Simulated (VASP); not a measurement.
# CaSe (P1) in VASP: further runs

Runs on CaSe. Level: PBE. Tasks: single point.

Everything below comes from runs of VASP 6.6.1. Logs are shortened: lines on timing, memory, paths and dates and some standing lists are left out, and cuts for length are marked.

## (1) The cell of the first run

The typed cell holds 16 atoms: a = 8.631 Å, b = 8.631 Å, c = 8.631 Å, α = 60.00°, β = 60.00°, γ = 60.00°.

## (2) Single point, PBE

INCAR reads:

```
PREC = Accurate ; ENCUT = 400
EDIFF = 1E-6 ; ISMEAR = -1
SIGMA = 0.2241 ; LREAL = Auto
LASPH = T ; NELM = 120
ALGO = Normal ; ISIF = 2
LWAVE = F ; LCHARG = F
GGA = PE ; NBANDS = 78
GGA_COMPAT = F ; ISYM = -1
```

KPOINTS reads:

```
explicit points
4
Reciprocal
  0.25000000   0.25000000   0.25000000 2
  0.25000000   0.25000000   0.75000000 2
  0.25000000   0.75000000   0.25000000 2
  0.25000000   0.75000000   0.75000000 2
```

POSCAR reads:

```
CaSe
1.0
   -6.1028400426      0.0000000000      6.1028400426
   -6.1028400426     -6.1028400426      0.0000000000
    0.0000000000     -6.1028400426      6.1028400426
Ca Se
8 8
Direct
    0.0211372081      0.4813685070     -0.0355472204
    0.0259149837     -0.0416316007     -0.0124237239
   -0.0114475391      0.5320948079      0.5149270631
    0.0195109161      0.0091139534      0.4990155368
    0.4837145459      0.5596257605     -0.0230626231
    0.4944515961      0.0052288770     -0.0205186436
    0.5022441156      0.4967904253      0.4766979766
    0.4944681458     -0.0097826585      0.5157567588
    0.2367574752      0.7263126625      0.2541995184
    0.2490406908      0.2531276404      0.2681667041
    0.2358778028      0.7500387472      0.7421953498
    0.2626795048      0.2430779751      0.7557879557
    0.7560082630      0.7634036723      0.2389576803
    0.7576080919      0.2444520895      0.2560224402
    0.7377141574      0.7462372384      0.7625519377
    0.7477666084      0.2664952692      0.7448243716
```

Potentials or basis: VASP PAW PBE potentials, release 64 (Ca_sv, Se).

The run is started by

```sh
$ cat potpaw_PBE.64/Ca_sv/POTCAR potpaw_PBE.64/Se/POTCAR > POTCAR
$ mpirun -np 1 vasp_std > vasp.out
```

OUTCAR:

```text
PREC = Accurate
   ENCUT = 400
   EDIFF = 1E-6
   ISMEAR = -1
   LREAL = Auto
   LASPH = T
   NELM = 120
   ISIF = 2
   GGA = PE
   ISYM = -1

 ion  position               nearest neighbor table
   1  0.021  0.481  0.964-  12 2.74  11 2.96
   2  0.026  0.958  0.988-  11 2.78  13 2.86   9 2.92
   3  0.989  0.532  0.515-   9 2.73  15 2.83
   4  0.020  0.009  0.499-  11 2.82  10 2.89
   5  0.484  0.560  0.977-  15 2.71   9 2.76  11 2.98
   6  0.494  0.005  0.979-  12 2.78  15 2.91
   7  0.502  0.497  0.477-  14 2.89
   8  0.494  0.990  0.516-
   9  0.237  0.726  0.254-   3 2.73   5 2.76   2 2.92
  10  0.249  0.253  0.268-   4 2.89
  11  0.236  0.750  0.742-   2 2.78   4 2.82   1 2.96   5 2.98
  12  0.263  0.243  0.756-   1 2.74   6 2.78
  13  0.756  0.763  0.239-   2 2.86
  14  0.758  0.244  0.256-   7 2.89
  15  0.738  0.746  0.763-   5 2.71   3 2.83   6 2.91
  16  0.748  0.266  0.745-

IMPORTANT INFORMATION: All symmetrisations will be switched off!
NOSYMM: (Re-)initialisation of all symmetry stuff for point group C_1.

----------------------------------------------------------------------------------------

                                     Primitive cell

  volume of cell :     454.5964

  direct lattice vectors                    reciprocal lattice vectors
    -6.102840043  0.000000000  6.102840043    -0.081929069  0.081929069  0.081929069
    -6.102840043 -6.102840043  0.000000000    -0.081929069 -0.081929069 -0.081929069
     0.000000000 -6.102840043  6.102840043     0.081929069 -0.081929069  0.081929069

  length of vectors
     8.630719157  8.630719157  8.630719157     0.141905309  0.141905309  0.141905309

  position of ions in fractional coordinates (direct lattice)
     0.021137208  0.481368507  0.964452780
     0.025914984  0.958368399  0.987576276
     0.988552461  0.532094808  0.514927063
     0.019510916  0.009113953  0.499015537
     0.483714546  0.559625760  0.976937377
     0.494451596  0.005228877  0.979481356
[... 8 lines left out ...]
     0.737714157  0.746237238  0.762551938
     0.747766608  0.266495269  0.744824372

  ion indices of the primitive-cell ions
   primitive index   ion index
                 1           1
                 2           2
                 3           3
                 4           4
                 5           5
                 6           6
[... 8 lines left out ...]
                15          15
                16          16

----------------------------------------------------------------------------------------

 KPOINTS: explicit points

Read explicit list of k-points.

 Found      4 k-points:

 Following reciprocal coordinates:
            Coordinates               Weight
  0.250000  0.250000  0.250000      0.250000
  0.250000  0.250000  0.750000      0.250000
  0.250000  0.750000  0.250000      0.250000
  0.250000  0.750000  0.750000      0.250000
   k-points           NKPTS =      4   k-points in BZ     NKDIM =      4   number of bands    NBANDS=     78
   number of dos      NEDOS =    301   number of ions     NIONS =     16
   total plane-waves  NPLWV = 175616
   dimension x,y,z NGX =    56 NGY =   56 NGZ =   56
   dimension x,y,z NGXF=   112 NGYF=  112 NGZF=  112
   ions per type =               8   8
   NGX,Y,Z   is equivalent  to a cutoff of  10.79, 10.79, 10.79 a.u.
   NGXF,Y,Z  is equivalent  to a cutoff of  21.57, 21.57, 21.57 a.u.
 SYSTEM =  unknown system
   PREC   = accura    normal or accurate (medium, high low for compatibility)
   ISTART =      0    job   : 0-new  1-cont  2-samecut
   ICHARG =      2    charge: 1-file 2-atom 10-const
   ISPIN  =      1    spin polarized calculation?
   LNONCOLLINEAR =      F non collinear calculations
   LSORBIT =      F    spin-orbit coupling
   LASPH  =      T    aspherical Exc in radial PAW
   ENCUT  =  400.0 eV  29.40 Ry    5.42 a.u.  14.07 14.07 14.07*2*pi/ulx,y,z
   NELM   =    120;   NELMIN=  2; NELMDL= -5     # of ELM steps
   EDIFF  = 0.1E-05   stopping-criterion for ELM
   LREAL  =      T    real-space projection
   EDIFFG = 0.1E-04   stopping-criterion for IOM
   NSW    =      0    number of steps for IOM
   IBRION =     -1    ionic relax: 0-MD 1-quasi-New 2-CG
   NFREE  =      0    steps in history (QN), initial steepest desc. (CG)
   ISIF   =      2    stress and relaxation
   ISYM   =     -1    0-nonsym 1-usesym 2-fastsym
   POTIM  = 0.5000    time-step for ionic-motion
   TEBEG  =    0.0;   TEEND  =   0.0 temperature during run
   PSTRESS=    0.0 pullay stress
   NELECT =     128.0000    total number of electrons
   NUPDOWN=      -1.0000    fix difference up-down
   EMIN   =  10.00;   EMAX   =-10.00  energy-range for DOS
   EFERMI =   0.00;   METHOD = LEGACY
   ISMEAR =    -1;   SIGMA  =   0.22  broadening in eV -4-tet -1-fermi 0-gaus
   EFERMI_NEDOS =   21; number of points for ismear=-14 and -15
   IALGO  =     38    algorithm
   IMIX   =      4    mixing-type and parameters
     AMIX     =   0.40;   BMIX     =  1.00
     AMIX_MAG =   1.60;   BMIX_MAG =  1.00
  volume/ion in A,a.u.               =      28.41       191.74
  Fermi-wavevector in a.u.,A,eV,Ry     =   1.073008  2.027691 15.665007  1.151346
  Thomas-Fermi vector in A             =   2.208795
   LORBIT       =      0    0 simple, 1 ext, 2 COOP (PROOUT), +10 PAW based schemes
   GGA     = PE    functional components
   LHFCALC =     F    Hartree Fock is set to
   AEXX    =    0.0000 exact exchange contribution
   IVDW    =     0    specifies the selected vdW correction
   LEPSILON=     F    determine dielectric tensor
   LRPA    =     F    only Hartree local field effects (RPA)
 non-spin polarized calculation
  energy-cutoff  :      400.00
  volume of cell :      454.60
 maximum number of plane-waves:      8258
 NGX is ok and might be reduce to    56
   NGX = 29   NGY = 29   NGZ = 29

 number of electron     128.0000006 magnetization

 Free energy of the ion-electron system (eV)
  ---------------------------------------------------
  ext. energy  EPLUGINS =         0.00000000
  ---------------------------------------------------
  free energy    TOTEN  =       -73.80778804 eV

  energy without entropy =      -73.76803052  energy(sigma->0) =      -73.78790928

 E-fermi :   3.1200     XC(G=0):  -8.7467

 val. band max:        1.9281709182   @ k =   0.2500   0.2500   0.2500
 cond. band min:       4.1264281724   @ k =   0.2500   0.2500   0.2500
 fundamental gap:      2.1982572542
 Fermi energy:         3.1199843463

 k-point     1 :       0.2500    0.2500    0.2500
  band No.  band energies     occupation
      1     -38.3563      2.00000
      2     -38.2843      2.00000
      3     -38.2496      2.00000
      4     -38.2160      2.00000
      5     -38.1737      2.00000
      6     -38.1502      2.00000
[... 68 lines left out ...]
     75       6.1389      0.00000
     76       6.2716      0.00000

 k-point     2 :       0.2500    0.2500    0.7500
  band No.  band energies     occupation
      1     -38.3563      2.00000
      2     -38.2843      2.00000
      3     -38.2496      2.00000
      4     -38.2160      2.00000
      5     -38.1737      2.00000
      6     -38.1502      2.00000
[... 68 lines left out ...]
     75       6.2301      0.00000
     76       6.3307      0.00000

 k-point     3 :       0.2500    0.7500    0.2500
  band No.  band energies     occupation
      1     -38.3563      2.00000
      2     -38.2843      2.00000
      3     -38.2496      2.00000
      4     -38.2160      2.00000
      5     -38.1737      2.00000
      6     -38.1502      2.00000
[... 68 lines left out ...]
     75       6.2780      0.00000
     76       6.3214      0.00000

 k-point     4 :       0.2500    0.7500    0.7500
  band No.  band energies     occupation
      1     -38.3563      2.00000
      2     -38.2843      2.00000
      3     -38.2496      2.00000
      4     -38.2160      2.00000
      5     -38.1737      2.00000
      6     -38.1503      2.00000
[... 68 lines left out ...]
     75       6.2624      0.00000
     76       6.3050      0.00000
 [bands above 76 left out]

------------------------ aborting loop because EDIFF is reached ----------------------------------------

  FORCE on cell =-STRESS in cart. coord.  units (eV):
  Direction    XX          YY          ZZ          XY          YZ          ZX
  --------------------------------------------------------------------------------------
  -------------------------------------------------------------------------------------
  Total       -3.8167018     -2.1261880     -4.7474697     -1.1158522      0.3326396      0.1565306
  in kB      -13.4515662     -7.4935273    -16.7319604     -3.9327044      1.1723533      0.5516756
  external PRESSURE =     -12.5590180 kB  Pullay stress =       0.0000000 kB

 VOLUME and BASIS-vectors are now :
 -----------------------------------------------------------------------------
  energy-cutoff  :      400.00
  volume of cell :      454.60
      direct lattice vectors                 reciprocal lattice vectors
    -6.102840043  0.000000000  6.102840043    -0.081929069  0.081929069  0.081929069
    -6.102840043 -6.102840043  0.000000000    -0.081929069 -0.081929069 -0.081929069
     0.000000000 -6.102840043  6.102840043     0.081929069 -0.081929069  0.081929069

 POSITION                                       TOTAL-FORCE (eV/Angst)
 -----------------------------------------------------------------------------------
     -3.06671     -8.82362      6.01490         0.593431     -1.405614      0.686040
     -6.00692    -11.87579      6.18518         0.071698     -1.446455     -0.752517
     -9.28027     -6.38981      9.17550         1.203751      1.162375     -0.431129
     -0.17469     -3.10103      3.16448        -0.096806     -0.312967     -1.047443
     -6.36734     -9.37740      8.91413         1.620552      1.365827      0.831782
     -3.04947     -6.00953      8.99518        -0.512639     -0.824923      1.102495
[... 8 lines left out ...]
     -9.05632     -9.20790      9.15588        -0.943769     -0.171856      0.002712
     -6.18988     -6.17192      9.10904         0.157736      0.067550      0.042722
 -----------------------------------------------------------------------------------
    total drift:                                0.024699      0.021245      0.024113

  FREE ENERGIE OF THE ION-ELECTRON SYSTEM (eV)
  ---------------------------------------------------
  free  energy   TOTEN  =       -73.8077880354 eV

  energy  without entropy=      -73.7680305179  energy(sigma->0) =      -73.78790928
```

It took 2.5 min on 1 thread of Intel Xeon Platinum 8488C (Sapphire Rapids), shared host; peak memory 0.43 GiB.

Results:

| Quantity | Value |
| --- | --- |
| Free energy | -73.8078 eV |
| Pressure | -1.3 GPa |
| Largest force | 2.277 eV/Å |
| Band gap on the k mesh | 2.20 eV |

Forces on the atoms (eV/Å):
```
Ca   0.593 -1.406  0.686
Ca   0.072 -1.446 -0.753
Ca   1.204  1.162 -0.431
Ca  -0.097 -0.313 -1.047
Ca   1.621  1.366  0.832
Ca  -0.513 -0.825  1.102
Ca  -0.475  0.090  0.631
Ca  -0.772  0.495 -0.706
Se  -1.221 -0.745  0.177
Se  -0.093  0.360 -0.238
Se  -0.238  0.553  0.470
Se   0.202  0.587 -0.592
Se   0.563  0.024 -0.076
Se  -0.060  0.202 -0.100
Se  -0.944 -0.172  0.003
Se   0.158  0.068  0.043
```

Levels at points of the mesh, in eV from the valence-band top:
```tsv
k point	band 60	band 61	band 62	band 63	band 64	band 65	band 66	band 67	band 68	band 69
(0.25, 0.25, 0.25)	-0.64	-0.62	-0.42	-0.07	0.00	2.20	2.47	2.53	3.20	3.55
```

Caveat: the atoms stand as in a frame of molecular dynamics; a shifted mesh leaves out Γ, where band edges can lie; forces of over 1 eV/Å act on the atoms, so gaps and moduli don't describe the material at rest.

(Part 1 of 2 ends here.)
